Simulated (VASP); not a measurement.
# La12Sb4O11 (a cell with a defect) in VASP: notebook

Runs on La12Sb4O11 (a cell with a defect). Level: r2SCAN. Tasks: single point.

All numbers are computed with VASP 6.6.1; they aren't measurements. Logs are shortened: lines on timing, memory, paths and dates and some standing lists are left out, and cuts for length are marked.

### 1 The cell of the first run

The cell holds a defect, 27 atoms: a = 8.247 Å, b = 7.247 Å, c = 11.102 Å, α = 81.94°, β = 79.30°, γ = 73.47°.

### 2 Single point, r2SCAN

POSCAR reads:

```
La12Sb4O11
1.0
    0.0000000000     -8.2470808700      0.0000000000
   -6.9476323700     -2.0617702200      0.0027968600
   -1.0170352400     -2.0617702200    -10.8609003700
La Sb O
12 4 11
Direct
    0.1809061205      0.2643720997      0.9682180163
    0.2953178912      0.7260893625      0.0661363925
    0.1821134501      0.8625927762      0.4034889744
    0.3127639645      0.1525209632      0.6010985607
    0.4263154301      0.6096888184      0.6880737287
    0.0784414160      0.4072187034      0.3009267945
    0.7164431513      0.2672696110      0.9494626748
    0.8076662858      0.6963759880      0.0505514872
    0.6875714051      0.8643866278      0.3913192667
    0.8077345972      0.1390674843      0.6073980727
    0.9223382655      0.5991018029      0.7059862758
    0.5763136410      0.4044831633      0.2923887684
    0.4261249198      0.0783165260      0.1898396054
    0.0764422888      0.9075680094      0.8188281853
    0.9379478220      0.0602350476      0.1763036584
    0.5495540771      0.9543016915      0.8274056240
    0.1153570494      0.5243602192      0.0836421044
    0.2745694022      0.5853689359      0.2975490139
    0.2259972360      0.4533349238      0.6689902003
    0.4249843069      0.8066951367      0.5112514639
    0.0761282348      0.1918908536      0.4901726846
    0.9131027464      0.4512994648      0.9138191019
    0.5869089601      0.5269069171      0.0756851326
    0.7773254574      0.5779549914      0.2890393386
    0.7145690884      0.4208263579      0.7171670605
    0.9092291880      0.8159663325      0.5139211256
    0.5870077006      0.1917477748      0.4851404683
```

INCAR.step1 reads:

```
SYSTEM = La12Sb4O11
ALGO = Normal
EDIFF = 1E-4
ENCUT = 520
GGA = PE
ISMEAR = -1
LASPH = .True.
LCHARG = .False.
LREAL = Auto
LWAVE = .True.
NBANDS = 128
NELECT = 216.0
NELM = 100
PREC = Accurate
SIGMA = 0.01
```

INCAR.step2 reads:

```
SYSTEM = La12Sb4O11
ALGO = Normal
EDIFF = 1E-7
ENCUT = 520
ISIF = 2
ISMEAR = -1
ISTART = 1
LASPH = .True.
LCHARG = .True.
LELF = .True.
LMIXTAU = .True.
LREAL = Auto
LVHAR = .True.
LWAVE = .False.
METAGGA = R2SCAN
NBANDS = 128
NELECT = 216.0
NELM = 100
PREC = Accurate
SIGMA = 0.01
```

KPOINTS reads:

```
k-points
0
Gamma
  1 1 1
  0 0 0
```

Potentials or basis: VASP PAW PBE potentials, release 64 (La, Sb, O).

Launch:

```bash
$ cat potpaw_PBE.64/La/POTCAR potpaw_PBE.64/Sb/POTCAR potpaw_PBE.64/O/POTCAR > POTCAR
$ cp INCAR.step1 INCAR
$ mpirun -np 1 vasp_gam > vasp.out
$ cp INCAR.step2 INCAR
$ mpirun -np 1 vasp_gam > vasp.out
```

OUTCAR:

```text
SYSTEM = La12Sb4O11
   EDIFF = 1E-7
   ENCUT = 520
   ISIF = 2
   ISMEAR = -1
   ISTART = 1
   LASPH = .True.
   LREAL = Auto
   METAGGA = R2SCAN
   NELECT = 216.0
   NELM = 100
   PREC = Accurate

 ion  position               nearest neighbor table
   1  0.181  0.264  0.968-  17 2.31  22 2.38  15 3.25  13 3.37  16 3.47  14 3.63
   2  0.295  0.726  0.066-  17 2.33  23 2.44  18 2.62  15 3.39  14 3.46  13 3.56  16 3.58
   3  0.182  0.863  0.403-  18 2.34  20 2.43  26 2.44  21 2.56  13 3.33  15 3.42
   4  0.313  0.153  0.601-  19 2.28  21 2.43  27 2.46  20 2.68  16 3.38  14 3.44
   5  0.426  0.610  0.688-  20 2.26  19 2.31  25 2.44  14 3.30  16 3.57
   6  0.078  0.407  0.301-  18 2.33  21 2.44  17 2.44  24 2.46  13 3.32  15 3.58
   7  0.716  0.267  0.949-  22 2.33  23 2.38  25 2.66  15 3.32  16 3.49  14 3.57  13 3.63
   8  0.808  0.696  0.051-  22 2.37  23 2.43  17 2.56  24 2.65  16 3.54  14 3.55  15 3.64
   9  0.688  0.864  0.391-  24 2.37  26 2.40  20 2.43  27 2.58  15 3.30  13 3.31
  10  0.808  0.139  0.607-  27 2.38  25 2.39  21 2.45  26 2.55  16 3.33  14 3.46
  11  0.922  0.599  0.706-  25 2.40  22 2.40  19 2.41  26 2.47  14 3.34  16 3.58
  12  0.576  0.404  0.292-  24 2.34  23 2.44  18 2.45  27 2.46  13 3.37  15 3.47
  13  0.426  0.078  0.190-   9 3.31   6 3.32   3 3.33   1 3.37  12 3.37   2 3.56   7 3.63
  14  0.076  0.908  0.819-   5 3.30  11 3.34   4 3.44  10 3.46   2 3.46   8 3.55   7 3.57   1 3.63

  15  0.938  0.060  0.176-   1 3.25   9 3.30   7 3.32   2 3.39   3 3.42  12 3.47   6 3.58   8 3.64

  16  0.550  0.954  0.827-  10 3.33   4 3.38   1 3.47   7 3.49   8 3.54   5 3.57  11 3.58   2 3.58

  17  0.115  0.524  0.084-   1 2.31   2 2.33   6 2.44   8 2.56
  18  0.275  0.585  0.298-   6 2.33   3 2.34  12 2.45   2 2.62
  19  0.226  0.453  0.669-   4 2.28   5 2.31  11 2.41
  20  0.425  0.807  0.511-   5 2.26   3 2.43   9 2.43   4 2.68
  21  0.076  0.192  0.490-   4 2.43   6 2.44  10 2.45   3 2.56
  22  0.913  0.451  0.914-   7 2.33   8 2.37   1 2.38  11 2.40
  23  0.587  0.527  0.076-   7 2.38   8 2.43  12 2.44   2 2.44
  24  0.777  0.578  0.289-  12 2.34   9 2.37   6 2.46   8 2.65
  25  0.715  0.421  0.717-  10 2.39  11 2.40   5 2.44   7 2.66
  26  0.909  0.816  0.514-   9 2.40   3 2.44  11 2.47  10 2.55
  27  0.587  0.192  0.485-  10 2.38  12 2.46   4 2.46   9 2.58

  Warning from LATTYP: Got some problem with cell dimensions!
  Tried to take original basis but could not verify dimensions!
  LATTYP: Found a triclinic cell.
 ALAT       =     7.2471028564
 B/A-ratio  =     2.3424362681
 C/A-ratio  =     4.3578182318
 COS(alpha) =     0.0059123773
 COS(beta)  =     0.6318633795
 COS(gamma) =     0.7620710328

  Lattice vectors:

 A1 = (   6.9476323700,   2.0617702200,  -0.0027968600)
 A2 = (  12.8782295000,   2.0617702200, -10.8664940900)
 A3 = (  15.9293352200,  16.4941617500,  21.7162070200)

Analysis of symmetry for initial positions (statically):
=====================================================================
 Subroutine PRICEL returns:
 Original cell was already a primitive cell.

 Routine SETGRP: Setting up the symmetry group for a
 triclinic supercell.

 Subroutine GETGRP returns: Found  1 space group operations
 (whereof  1 operations were pure point group operations)
 out of a pool of  2 trial point group operations.

The static configuration has the point symmetry C_1 .

Analysis of symmetry for dynamics (positions and initial velocities):
=====================================================================
 Subroutine PRICEL returns:
 Original cell was already a primitive cell.

 Routine SETGRP: Setting up the symmetry group for a
 triclinic supercell.

 Subroutine GETGRP returns: Found  1 space group operations
 (whereof  1 operations were pure point group operations)
 out of a pool of  2 trial point group operations.

The dynamic configuration has the point symmetry C_1 .

 Subroutine INISYM returns: Found  1 space group operations
 (whereof  1 operations are pure point group operations),
 and found     1 'primitive' translations

----------------------------------------------------------------------------------------

                                     Primitive cell

  volume of cell :     622.3279

  direct lattice vectors                    reciprocal lattice vectors
     0.000000000 -8.247080870  0.000000000     0.035991391 -0.121255025  0.019648048
    -6.947632370 -2.061770220  0.002796860    -0.143928500  0.000000000  0.013477737
    -1.017035240 -2.061770220-10.860900370    -0.000037064  0.000000000 -0.092069927

  length of vectors
     8.247080870  7.247102856 11.101550070     0.128000809  0.144558163  0.092069935

  position of ions in fractional coordinates (direct lattice)
     0.180906120  0.264372100  0.968218016
     0.295317891  0.726089362  0.066136392
     0.182113450  0.862592776  0.403488974
     0.312763965  0.152520963  0.601098561
     0.426315430  0.609688818  0.688073729
     0.078441416  0.407218703  0.300926795
[... 19 lines left out ...]
     0.909229188  0.815966332  0.513921126
     0.587007701  0.191747775  0.485140468

  ion indices of the primitive-cell ions
   primitive index   ion index
                 1           1
                 2           2
                 3           3
                 4           4
                 5           5
                 6           6
[... 19 lines left out ...]
                26          26
                27          27

----------------------------------------------------------------------------------------

 KPOINTS: k-points

Automatic generation of k-mesh.
 Grid dimensions read from file:
 generate k-points for:    1    1    1

 Generating k-lattice:

  Cartesian coordinates                     Fractional coordinates (reciprocal lattice)
     0.035991391 -0.121255025  0.019648048     1.000000000 -0.000000000 -0.000000000
    -0.143928500  0.000000000  0.013477737     0.000000000  1.000000000  0.000000000
    -0.000037064  0.000000000 -0.092069927     0.000000000  0.000000000  1.000000000

  Length of vectors
     0.128000809  0.144558163  0.092069935

  Shift w.r.t. Gamma in fractional coordinates (k-lattice)
     0.000000000  0.000000000  0.000000000

 Subroutine IBZKPT returns following result:
 ===========================================

 Found      1 irreducible k-points:

 Following reciprocal coordinates:
            Coordinates               Weight
  0.000000  0.000000  0.000000      1.000000
   k-points           NKPTS =      1   k-points in BZ     NKDIM =      1   number of bands    NBANDS=    128
   number of dos      NEDOS =    301   number of ions     NIONS =     27
   total plane-waves  NPLWV = 290304
   dimension x,y,z NGX =    64 NGY =   54 NGZ =   84
   dimension x,y,z NGXF=   128 NGYF=  108 NGZF=  168
   ions per type =              12   4  11
   NGX,Y,Z   is equivalent  to a cutoff of  12.90, 12.39, 12.58 a.u.
   NGXF,Y,Z  is equivalent  to a cutoff of  25.80, 24.77, 25.16 a.u.
 SYSTEM =  La12Sb4O11
   PREC   = accura    normal or accurate (medium, high low for compatibility)
   ISTART =      1    job   : 0-new  1-cont  2-samecut
   ICHARG =      0    charge: 1-file 2-atom 10-const
   ISPIN  =      1    spin polarized calculation?
   LNONCOLLINEAR =      F non collinear calculations
   LSORBIT =      F    spin-orbit coupling
   LASPH  =      T    aspherical Exc in radial PAW
   ENCUT  =  520.0 eV  38.22 Ry    6.18 a.u.  15.33 13.47 20.64*2*pi/ulx,y,z
   NELM   =    100;   NELMIN=  2; NELMDL=  0     # of ELM steps
   EDIFF  = 0.1E-06   stopping-criterion for ELM
   LREAL  =      T    real-space projection
   EDIFFG = 0.1E-05   stopping-criterion for IOM
   NSW    =      0    number of steps for IOM
   IBRION =     -1    ionic relax: 0-MD 1-quasi-New 2-CG
   NFREE  =      0    steps in history (QN), initial steepest desc. (CG)
   ISIF   =      2    stress and relaxation
   ISYM   =      2    0-nonsym 1-usesym 2-fastsym
   POTIM  = 0.5000    time-step for ionic-motion
   TEBEG  =    0.0;   TEEND  =   0.0 temperature during run
   PSTRESS=    0.0 pullay stress
   NELECT =     216.0000    total number of electrons
   NUPDOWN=      -1.0000    fix difference up-down
   EMIN   =  10.00;   EMAX   =-10.00  energy-range for DOS
   EFERMI =   0.00;   METHOD = LEGACY
   ISMEAR =    -1;   SIGMA  =   0.01  broadening in eV -4-tet -1-fermi 0-gaus
   EFERMI_NEDOS =   21; number of points for ismear=-14 and -15
   IALGO  =     38    algorithm
   IMIX   =      4    mixing-type and parameters
     AMIX     =   0.40;   BMIX     =  1.00
     AMIX_MAG =   1.60;   BMIX_MAG =  1.00
  volume/ion in A,a.u.               =      23.05       155.54
  Fermi-wavevector in a.u.,A,eV,Ry     =   1.150499  2.174128 18.009330  1.323648
  Thomas-Fermi vector in A             =   2.287163
   LORBIT       =      0    0 simple, 1 ext, 2 COOP (PROOUT), +10 PAW based schemes
   METAGGA = R2SCAN    functional components
   LHFCALC =     F    Hartree Fock is set to
   AEXX    =    0.0000 exact exchange contribution
   IVDW    =     0    specifies the selected vdW correction
   LEPSILON=     F    determine dielectric tensor
   LRPA    =     F    only Hartree local field effects (RPA)
 non-spin polarized calculation
  energy-cutoff  :      520.00
  volume of cell :      622.33
 maximum number of plane-waves:      8395
 NGX is ok and might be reduce to    64
   NGX = 31   NGY = 27   NGZ = 41

 number of electron     215.9999996 magnetization

 Free energy of the ion-electron system (eV)
  ---------------------------------------------------
  ext. energy  EPLUGINS =         0.00000000
  ---------------------------------------------------
  free energy    TOTEN  =      -620.17849959 eV

  energy without entropy =     -620.17849959  energy(sigma->0) =     -620.17849959

 E-fermi :   7.7196     XC(G=0): -10.1687

 val. band max:        7.5026874619   @ k =   0.0000   0.0000   0.0000
 cond. band min:       7.9353836009   @ k =   0.0000   0.0000   0.0000
 fundamental gap:      0.4326961390
 Fermi energy:         7.7195943562

 k-point     1 :       0.0000    0.0000    0.0000
  band No.  band energies     occupation
      1     -26.3535      2.00000
      2     -26.2774      2.00000
      3     -26.2599      2.00000
      4     -26.2506      2.00000
      5     -26.1971      2.00000
      6     -26.1070      2.00000
[... 112 lines left out ...]
    119       9.5305      0.00000
    120       9.5561      0.00000
 [bands above 120 left out]

------------------------ aborting loop because EDIFF is reached ----------------------------------------

  FORCE on cell =-STRESS in cart. coord.  units (eV):
  Direction    XX          YY          ZZ          XY          YZ          ZX
  --------------------------------------------------------------------------------------
  -------------------------------------------------------------------------------------
  Total      -21.4328203    -16.3443576    -25.6620104      0.6466418      0.3851901      0.7455330
  in kB      -55.1785928    -42.0783937    -66.0666027      1.6647732      0.9916684      1.9193676
  external PRESSURE =     -54.4411964 kB  Pullay stress =       0.0000000 kB

 VOLUME and BASIS-vectors are now :
 -----------------------------------------------------------------------------
  energy-cutoff  :      520.00
  volume of cell :      622.33
      direct lattice vectors                 reciprocal lattice vectors
     0.000000000 -8.247080870  0.000000000     0.035991391 -0.121255025  0.019648048
    -6.947632370 -2.061770220  0.002796860    -0.143928500  0.000000000  0.013477737
    -1.017035240 -2.061770220-10.860900370    -0.000037064  0.000000000 -0.092069927

 POSITION                                       TOTAL-FORCE (eV/Angst)
 -----------------------------------------------------------------------------------
     -2.82147     -4.03327    -10.51498        -0.031458      0.007120     -0.006091
     -5.11187     -4.06890     -0.71627         0.023547      0.006494     -0.008798
     -6.40334     -4.11227     -4.37984         0.015844      0.006442     -0.013643
     -1.67100     -4.13318     -6.52805        -0.009750     -0.002611      0.010185
     -4.93569     -6.19155     -7.47140         0.003923      0.009991      0.012102
     -3.13526     -2.10695     -3.26720        -0.009561     -0.002158     -0.000109
[... 19 lines left out ...]
     -6.19171    -10.24041     -5.57936         0.002269      0.000382     -0.000538
     -1.82560     -6.23669     -5.26853        -0.003146     -0.004148     -0.001606
 -----------------------------------------------------------------------------------
    total drift:                               -0.000488      0.020239      0.001160

  FREE ENERGIE OF THE ION-ELECTRON SYSTEM (eV)
  ---------------------------------------------------
  free  energy   TOTEN  =      -620.1784995899 eV

  energy  without entropy=     -620.1784995895  energy(sigma->0) =     -620.17849959
```

It took 12 min on 1 thread of Intel Xeon 6975P-C (Granite Rapids), shared host; peak memory 0.76 GiB.

Results:

| Property | Result |
| --- | --- |
| Free energy | -620.1785 eV |
| Largest force | 0.033 eV/Å |

Forces on the atoms (eV/Å):
```
La  -0.031  0.007 -0.006
La   0.024  0.006 -0.009
La   0.016  0.006 -0.014
La  -0.010 -0.003  0.010
La   0.004  0.010  0.012
La  -0.010 -0.002  0.000
La  -0.028 -0.013 -0.006
La   0.032 -0.003  0.003
La   0.009 -0.006 -0.014
La  -0.001  0.005  0.014
La   0.002 -0.012  0.005
La  -0.012  0.005  0.004
Sb  -0.005  0.001 -0.002
Sb   0.007  0.000  0.001
Sb   0.007  0.002  0.007
Sb  -0.011  0.001 -0.006
O    0.005 -0.004  0.003
O   -0.008  0.000 -0.006
O    0.003 -0.006  0.002
O   -0.004  0.000 -0.005
O    0.001 -0.002  0.007
O    0.010  0.000  0.000
O    0.001 -0.002 -0.005
O   -0.001  0.011 -0.009
O    0.000  0.002  0.015
O    0.002  0.000 -0.001
O   -0.003 -0.004 -0.002
```

Caveat: the k points lie up to 0.91 Å⁻¹ apart; the cell carries a net charge on a neutralising background, which shifts energy and pressure; the cell is charged against a uniform background, so pressure and absolute levels hang on convention; the PAW data sets were made with another functional, which shifts forces and pressure a little; spin-orbit coupling is left out, which moves the levels of the heavy elements.

(Continued in part 2 of 2.)
